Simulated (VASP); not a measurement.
# VSe2: the relaxed cell at several levels, part 3 of 4

Which functional gives the lattice of VSe2 as experiment finds it, and is a dearer one worth its cost? LASPH is on for some levels and off for others; the table marks which. The start is a cell from a database of measured crystal structures.

VASP 6.6.1, plane waves and PAW; the level of theory is named at each step.

Still holding for the runs below: The k-mesh is coarse for a metal.

So far. Step 3 (Relaxation with PBEsol): It ends at 19.05 Å³/atom, -4.4 % from the start, with -0.02 GPa left. The conventional cell has a = 3.277 and c = 6.145 Å. The moments are lost on the way, which shrinks a magnet's cell; a magnetic solution may have been missed. Step 4 (Relaxation with r2SCAN): It ends at 21.51 Å³/atom, +7.9 % from the start, with 0.03 GPa left. The conventional cell has a = 3.423 and c = 6.359 Å. The largest moment is 1.33 μB.

The database entry behind the starting cell differs from later determinations by our own check (c about 0.5 % long), so it need not match the best structure at ambient conditions.

### Step 5. Relaxation with r2SCAN + rVV10

This step: r2SCAN with rVV10, spin-polarised from a ferromagnetic start (one magnetic atom a cell); plane waves and PAW (V_sv, Se) (VASP 6.6.1).

LUSE_VDW switches on a nonlocal correlation term for dispersion.

File INCAR:

```
SYSTEM = VSe2
PREC = Accurate
ENCUT = 520
EDIFF = 1E-06
NELM = 100
ISMEAR = -1
SIGMA = 0.05
LREAL = .FALSE.
ALGO = Normal
METAGGA = R2SCAN
LUSE_VDW = .TRUE.
IVDW_NL = 2
BPARAM = 11.95
CPARAM = 0.0093
LASPH = .TRUE.
NBANDS = 20
ISPIN = 2
MAGMOM = 2 0 0
LMAXMIX = 4
LORBIT = 11
LWAVE = .FALSE.
LCHARG = .FALSE.
KPAR = 4
IBRION = 2
NSW = 60
ISIF = 3
EDIFFG = -0.01
```

File POSCAR:

```
VSe2
1.0
    3.3550000000      0.0000000000      0.0000000000
   -1.6775000000      2.9055152297      0.0000000000
    0.0000000000      0.0000000000      6.1340000000
V Se
1 2
Direct
    0.0000000000      0.0000000000      0.0000000000
    0.3333333333      0.6666666667      0.2500000000
    0.6666666667      0.3333333333      0.7500000000
```

File KPOINTS:

```
Automatic mesh
0
Gamma
9 9 5
0 0 0
```

PAW data sets: V_sv and Se (PBE family, release 64).

Command:

```bash
$ mpirun -np 4 vasp_std
```

The program printed:

```text
[banner, memory and clock lines left out]
running    4 mpi-ranks, on    1 nodes
[...]
|                                                                             |
|               ----> ADVICE to this user running VASP <----                  |
|                                                                             |
|     You have switched on vdW-DFT.                                           |
|     This routine was written and supplied by Jiri Klimes. We recommend      |
|     that you carefully read and cite the following publications:            |
|       J. Klimes, D.R. Bowler, A. Michelides                                 |
|          J. Phys.: Cond Matt. 22 022201 (2010)                              |
|       J. Klimes, D.R. Bowler, A. Michelides                                 |
|          Phys. Rev. B. 83, 195131 (2011)                                    |
|     and references therein.                                                 |
|                                                                             |

[...]
DAV:  19    -0.446800646798E+02    0.13112E-06   -0.14038E-06  2228   0.646E-03
Total rVV10 correction in eV:      0.5546612    27.7429769
Total rVV10 correction in eV:      0.5546612    27.7429769
Total rVV10 correction in eV:      0.5546612    27.7429769
Total rVV10 correction in eV:      0.5546612    27.7429769
Total rVV10 correction in eV:      0.5546613    27.7429769
Total rVV10 correction in eV:      0.5546613    27.7429769
Total rVV10 correction in eV:      0.5546613    27.7429769
Total rVV10 correction in eV:      0.5546613    27.7429769
   1 F= -.44680065E+02 E0= -.44674391E+02  d E =-.446801E+02  mag=     1.0402
[... from here on, the cycles between the ionic steps are left out ...]
   2 F= -.44685511E+02 E0= -.44678591E+02  d E =-.544657E-02  mag=     1.0724
   3 F= -.44698832E+02 E0= -.44692511E+02  d E =-.187676E-01  mag=     1.0622
   4 F= -.44701949E+02 E0= -.44695701E+02  d E =-.311668E-02  mag=     1.0587
   5 F= -.44702433E+02 E0= -.44696217E+02  d E =-.360071E-02  mag=     1.0573
   6 F= -.44702435E+02 E0= -.44696216E+02  d E =-.360251E-02  mag=     1.0572
   7 F= -.44702430E+02 E0= -.44696247E+02  d E =0.436691E-05  mag=     1.0569
   8 F= -.44702446E+02 E0= -.44696241E+02  d E =-.115886E-04  mag=     1.0571
[...]
reached required accuracy - stopping structural energy minimisation
```

Elapsed: 9.8 min, on 4 MPI ranks of Intel Xeon 6975P-C (Granite Rapids), shared host; peak memory 1.8 GiB; 39 min of CPU time.

From OUTCAR (step 5):

```text
  Total       -0.0055557     -0.0055557     -0.0072257      0.0000000      0.0000000      0.0000000
  in kB       -0.1438217     -0.1438217     -0.1870540      0.0000000      0.0000000      0.0000000
  external PRESSURE =      -0.1582324 kB  Pullay stress =       0.0000000 kB

 POSITION                                       TOTAL-FORCE (eV/Angst)
 -----------------------------------------------------------------------------------
      0.00000      0.00000      0.00000         0.000000     -0.000000      0.000000
     -0.00000      1.97127      1.53061        -0.000000      0.000000      0.000814
      1.70717      0.98563      4.59966         0.000000     -0.000000     -0.000814
 -----------------------------------------------------------------------------------
    total drift:                               -0.000000      0.000000      0.000000

  FREE ENERGIE OF THE ION-ELECTRON SYSTEM (eV)
  ---------------------------------------------------
  free  energy   TOTEN  =       -44.7024463746 eV

  energy  without entropy=      -44.6900351501  energy(sigma->0) =      -44.69624076

 magnetization (x)
# of ion       s       p       d       tot
------------------------------------------
    1        0.022   0.010   1.289   1.320
    2       -0.002  -0.152   0.007  -0.147
    3       -0.002  -0.152   0.007  -0.147
--------------------------------------------------
tot          0.019  -0.295   1.303   1.027

[... 2 parts as in an earlier step ...]

[... 2 further parts left out ...]
[key lines of the parts left out:]
E-fermi :   4.8790
```

Step by step:

| step | energy less that of the first step (eV) | largest force (eV/Å) | pressure (GPa) | volume (Å³) |
| --- | --- | --- | --- | --- |
| 1 | 0.0000 | 0.2274 | 3.06 | 59.79 |
| 2 | -0.0054 | 0.4045 | -2.40 | 63.14 |
| 3 | -0.0188 | 0.1311 | -0.02 | 61.59 |
| 4 | -0.0219 | 0.0529 | -0.06 | 61.80 |
| 5 | -0.0224 | 0.0094 | -0.07 | 61.92 |
| 6 | -0.0224 | 0.0069 | -0.07 | 61.93 |
| 7 | -0.0224 | 0.0103 | 0.06 | 61.84 |
| 8 | -0.0224 | 0.0008 | -0.02 | 61.89 |

| conventional cell, symmetrised | before | after | change |
| --- | --- | --- | --- |
| a (Å) | 3.355 | 3.414 | +1.8 % |
| b (Å) | 3.355 | 3.414 | +1.8 % |
| c (Å) | 6.134 | 6.130 | -0.1 % |
| volume (Å³/atom) | 19.93 | 20.63 | +3.5 % |

The relaxed structure:

```
V Se
1.0
     3.41434    0.00000    0.00000
    -1.70717    2.95690    0.00000
     0.00000    0.00000    6.13027
V Se
1 2
Direct
  0.00000 0.00000 0.00000
  0.33333 0.66667 0.24968
  0.66667 0.33333 0.75032
```

It ends at 20.63 Å³/atom, +3.5 % from the start, with -0.02 GPa left. The conventional cell has a = 3.414 and c = 6.130 Å. The largest moment is 1.32 μB. Against plain r2SCAN, the dispersion term moves a by -0.3 % and c by -3.6 %.

### Step 6. Relaxation with BLYP + D3(BJ)

This step: BLYP with D3(BJ), spin-polarised from a ferromagnetic start (one magnetic atom a cell); plane waves and PAW (V_sv, Se) (VASP 6.6.1).

BLYP comes from molecular chemistry and underbinds dense solids. A dispersion term adds the long-range attraction that semilocal functionals lack. D3 with Becke-Johnson damping keeps a finite attraction at short range.

INCAR: that of step 5 with these lines changed.

```diff
@@ -9,8 +9,12 @@
 ALGO = Normal
-METAGGA = R2SCAN
-LUSE_VDW = .TRUE.
-IVDW_NL = 2
-BPARAM = 11.95
-CPARAM = 0.0093
-LASPH = .TRUE.
+GGA = B5
+ALDAX = 1
+AGGAX = 1
+AGGAC = 1
+ALDAC = 0
+IVDW = 12
+VDW_S6 = 1
+VDW_S8 = 2.6996
+VDW_A1 = 0.4298
+VDW_A2 = 4.2359
 NBANDS = 20
```

POSCAR is that of step 5.

KPOINTS is that of step 5.

Command:

```bash
$ mpirun -np 4 vasp_std
```

The program printed:

```text
[banner, memory and clock lines left out]
running    4 mpi-ranks, on    1 nodes
[...]
[... a notice as in an earlier step ...]

 LDA part: xc-table for (Slater(with rela. corr.)+VWN5), standard interpolation
 POSCAR, INCAR and KPOINTS ok, starting setup
[...]
entering main loop
       N       E                     dE             d eps       ncg     rms          rms(c)
DAV:   1     0.200288048160E+03    0.20029E+03   -0.12060E+04  4056   0.117E+03
DAV:   2    -0.672754265147E+01   -0.20702E+03   -0.20080E+03  4308   0.323E+02
DAV:   3    -0.179435339875E+02   -0.11216E+02   -0.11043E+02  4676   0.729E+01
DAV:   4    -0.180861095772E+02   -0.14258E+00   -0.14245E+00  4592   0.848E+00
[...]
DAV:  15    -0.157563174383E+02   -0.84867E-05   -0.43701E-05  4500   0.371E-02    0.208E-02
DAV:  16    -0.157563189051E+02   -0.14669E-05   -0.26352E-05  4536   0.230E-02    0.547E-03
DAV:  17    -0.157563189730E+02   -0.67847E-07   -0.13923E-06  2892   0.693E-03
   1 F= -.18761471E+02 E0= -.18755332E+02  d E =-.187615E+02  mag=     0.6498
[... from here on, the cycles between the ionic steps are left out ...]
   2 F= -.18775883E+02 E0= -.18770108E+02  d E =-.144119E-01  mag=     0.6707
   3 F= -.18776713E+02 E0= -.18770877E+02  d E =-.152417E-01  mag=     0.6664
   4 F= -.18793500E+02 E0= -.18786986E+02  d E =-.167879E-01  mag=     0.6244
   5 F= -.18803362E+02 E0= -.18794787E+02  d E =-.266493E-01  mag=     0.4969
   6 F= -.18803652E+02 E0= -.18795430E+02  d E =-.269398E-01  mag=     0.5232
   7 F= -.18812681E+02 E0= -.18805027E+02  d E =-.902842E-02  mag=     0.5879
   8 F= -.18817680E+02 E0= -.18810861E+02  d E =-.140273E-01  mag=     0.6475
   9 F= -.18817682E+02 E0= -.18810908E+02  d E =-.140296E-01  mag=     0.6493
  10 F= -.18817657E+02 E0= -.18811094E+02  d E =0.249791E-04  mag=     0.6632
  11 F= -.18817799E+02 E0= -.18811133E+02  d E =-.116605E-03  mag=     0.6564
  12 F= -.18817860E+02 E0= -.18811263E+02  d E =-.618029E-04  mag=     0.6606
 trial-energy change:   -0.000062  1 .order   -0.000057   -0.000155    0.000042
 step:   1.1811(harm=  1.1466)  dis= 0.00221  next Energy=   -18.817864 (dE=-0.657E-04)
 reached required accuracy - stopping structural energy minimisation
```

Elapsed: 2.6 min, on 4 MPI ranks; peak memory 1.2 GiB.

OUTCAR, selected parts (step 6):

```text
 Edisp (eV)   -3.18601

 Edisp (eV)   -3.18166

  Total      -0.01294    -0.01294     0.00609    -0.00000     0.00000     0.00000
  in kB      -0.36609    -0.36609     0.17239    -0.00000     0.00000     0.00000
  external pressure =       -0.19 kB  Pullay stress =        0.00 kB

 POSITION                                       TOTAL-FORCE (eV/Angst)
 -----------------------------------------------------------------------------------
      0.00000      0.00000      0.00000         0.000000      0.000000      0.000000
     -0.00000      1.93748      1.55440        -0.000000      0.000000      0.004156
      1.67791      0.96874      4.25054         0.000000     -0.000000     -0.004156
 -----------------------------------------------------------------------------------
    total drift:                               -0.000000     -0.000000      0.000000

  FREE ENERGIE OF THE ION-ELECTRON SYSTEM (eV)
  ---------------------------------------------------
  free  energy   TOTEN  =       -18.8178603948 eV

  energy  without entropy=      -18.8046654062  energy(sigma->0) =      -18.81126290

 magnetization (x)
# of ion       s       p       d       tot
------------------------------------------
    1        0.008   0.004   0.677   0.689
    2       -0.000  -0.042   0.004  -0.038
    3       -0.000  -0.042   0.004  -0.038
--------------------------------------------------
tot          0.008  -0.079   0.684   0.613

[... 2 parts as in an earlier step ...]

[... 2 further parts left out ...]
[key lines of the parts left out:]
E-fermi :   6.5450
```

Spin moment in the PAW sphere by atom:

```
atom  spin moment in the PAW sphere (μB)
  V1                               0.689
 Se2                              -0.038
 Se3                              -0.038
```

It ends at 18.87 Å³/atom, -5.3 % from the start, with -0.02 GPa left. The conventional cell has a = 3.356 and c = 5.805 Å. The largest moment is 0.69 μB.

### Step 7. Relaxation with AM05

This step: AM05, spin-polarised from a ferromagnetic start (one magnetic atom a cell); plane waves and PAW (V_sv, Se) (VASP 6.6.1).

AM05 is built from the electron gas and the surface model, and does well on lattice constants.

INCAR: that of step 6 with these lines changed.

```diff
@@ -9,12 +9,3 @@
 ALGO = Normal
-GGA = B5
-ALDAX = 1
-AGGAX = 1
-AGGAC = 1
-ALDAC = 0
-IVDW = 12
-VDW_S6 = 1
-VDW_S8 = 2.6996
-VDW_A1 = 0.4298
-VDW_A2 = 4.2359
+GGA = AM
 NBANDS = 20
```

POSCAR is that of step 6.

KPOINTS is that of step 6.

Command:

```bash
$ mpirun -np 4 vasp_std
```

The program printed:

```text
[... set-up lines as in an earlier step ...]
 entering main loop
       N       E                     dE             d eps       ncg     rms          rms(c)
DAV:   1     0.195622794322E+03    0.19562E+03   -0.11995E+04  4048   0.117E+03
DAV:   2    -0.987189321459E+01   -0.20549E+03   -0.19931E+03  4288   0.322E+02
DAV:   3    -0.210346023405E+02   -0.11163E+02   -0.10963E+02  4736   0.725E+01
DAV:   4    -0.211820552946E+02   -0.14745E+00   -0.14732E+00  4556   0.846E+00
[...]
DAV:  16    -0.186817094482E+02   -0.54721E-04   -0.39648E-04  4604   0.842E-02    0.145E-02
DAV:  17    -0.186817150133E+02   -0.55651E-05   -0.36763E-05  4672   0.291E-02    0.705E-03
DAV:  18    -0.186817157561E+02   -0.74283E-06   -0.10617E-06  2780   0.617E-03
   1 F= -.18681716E+02 E0= -.18673647E+02  d E =-.186817E+02  mag=     0.5221
[... from here on, the cycles between the ionic steps are left out ...]
   2 F= -.18710926E+02 E0= -.18700086E+02  d E =-.292105E-01  mag=     0.0041
   3 F= -.18713193E+02 E0= -.18702499E+02  d E =-.314771E-01  mag=     0.0024
[...]
9 F= -.18717967E+02 E0= -.18706488E+02  d E =0.269510E-04  mag=     0.0034
  10 F= -.18718749E+02 E0= -.18707448E+02  d E =-.755129E-03  mag=     0.0040
  11 F= -.18718816E+02 E0= -.18707562E+02  d E =-.822041E-03  mag=     0.0046
  12 F= -.18718916E+02 E0= -.18707654E+02  d E =-.996156E-04  mag=     0.0052
  13 F= -.18719181E+02 E0= -.18707896E+02  d E =-.364995E-03  mag=     0.0058
  14 F= -.18719558E+02 E0= -.18708220E+02  d E =-.741400E-03  mag=     0.0071
  15 F= -.18719691E+02 E0= -.18708246E+02  d E =-.875097E-03  mag=     0.0089
  16 F= -.18719738E+02 E0= -.18708331E+02  d E =-.921587E-03  mag=     0.0112
  17 F= -.18720200E+02 E0= -.18708717E+02  d E =-.461941E-03  mag=     0.0141
  18 F= -.18721135E+02 E0= -.18709419E+02  d E =-.139767E-02  mag=     0.0227
  19 F= -.18721052E+02 E0= -.18708821E+02  d E =-.131405E-02  mag=    -0.0003
  20 F= -.18721395E+02 E0= -.18709423E+02  d E =-.165707E-02  mag=    -0.0006
  21 F= -.18721395E+02 E0= -.18709442E+02  d E =-.165740E-02  mag=    -0.0010
  22 F= -.18721424E+02 E0= -.18709458E+02  d E =-.291167E-04  mag=    -0.0014
 trial-energy change:   -0.000029  1 .order   -0.000028   -0.000046   -0.000009
 step:   0.8781(harm=  0.8781)  dis= 0.00210  next Energy=   -18.721424 (dE=-0.288E-04)
 reached required accuracy - stopping structural energy minimisation
```

Run time: 3.5 min. Hardware: 4 MPI ranks; peak memory 1.2 GiB.

Parts of OUTCAR (step 7):

```text
  Total        0.0092879      0.0092879     -0.0104029      0.0000000      0.0000000      0.0000000
  in kB        0.2499086      0.2499086     -0.2799101      0.0000000      0.0000000      0.0000000
  external PRESSURE =       0.0733023 kB  Pullay stress =       0.0000000 kB

 POSITION                                       TOTAL-FORCE (eV/Angst)
 -----------------------------------------------------------------------------------
      3.26479     -0.00000      0.00000        -0.000000     -0.000000      0.000000
     -0.00000      1.88492      1.57587        -0.000000     -0.000000     -0.006324
      1.63239      0.94246      4.87480         0.000000      0.000000      0.006324
 -----------------------------------------------------------------------------------
    total drift:                                0.000000     -0.000000     -0.000000

  FREE ENERGIE OF THE ION-ELECTRON SYSTEM (eV)
  ---------------------------------------------------
  free  energy   TOTEN  =       -18.7214243436 eV

  energy  without entropy=      -18.6974906738  energy(sigma->0) =      -18.70945751

 magnetization (x)
# of ion       s       p       d       tot
------------------------------------------
    1       -0.000  -0.000  -0.001  -0.001
    2       -0.000   0.000  -0.000   0.000
    3       -0.000   0.000  -0.000   0.000
--------------------------------------------------
tot         -0.000   0.000  -0.001  -0.001

[... 2 parts as in an earlier step ...]

[... 2 further parts left out ...]
[key lines of the parts left out:]
E-fermi :   5.4128
```

The bonds form layers, held to each other by dispersion, which AM05 lacks, so the spacing between them is unreliable.

Spin moment in the PAW sphere by atom:

```
atom  spin moment in the PAW sphere (μB)
  V1                             -0.0010
 Se2                              0.0000
 Se3                              0.0000
```

It ends at 19.85 Å³/atom, -0.4 % from the start, with 0.01 GPa left. The conventional cell has a = 3.265 and c = 6.451 Å. The moments are lost on the way, which shrinks a magnet's cell; a magnetic solution may have been missed.

[end of part 3 of 4]

[Lines on the potential files, build, host, timing and source positions are cut from VASP's logs without a mark.]

[Logs are printed without paths, hosts, clocks, repeated set-up lines and the standing remarks that a program may print on its own settings, such as how far it seeks lower states.]

[Hosts, paths, dates, database ids (printed as entryN), source tags and the programs' standing remarks are cut or masked in the printed files.]

[A measured line is paired with the nearest computed mode of its activity, which favours agreement.]

[In band tables of VASP the shares of atoms and orbitals are scaled to a sum of 1 inside the atoms' spheres.]
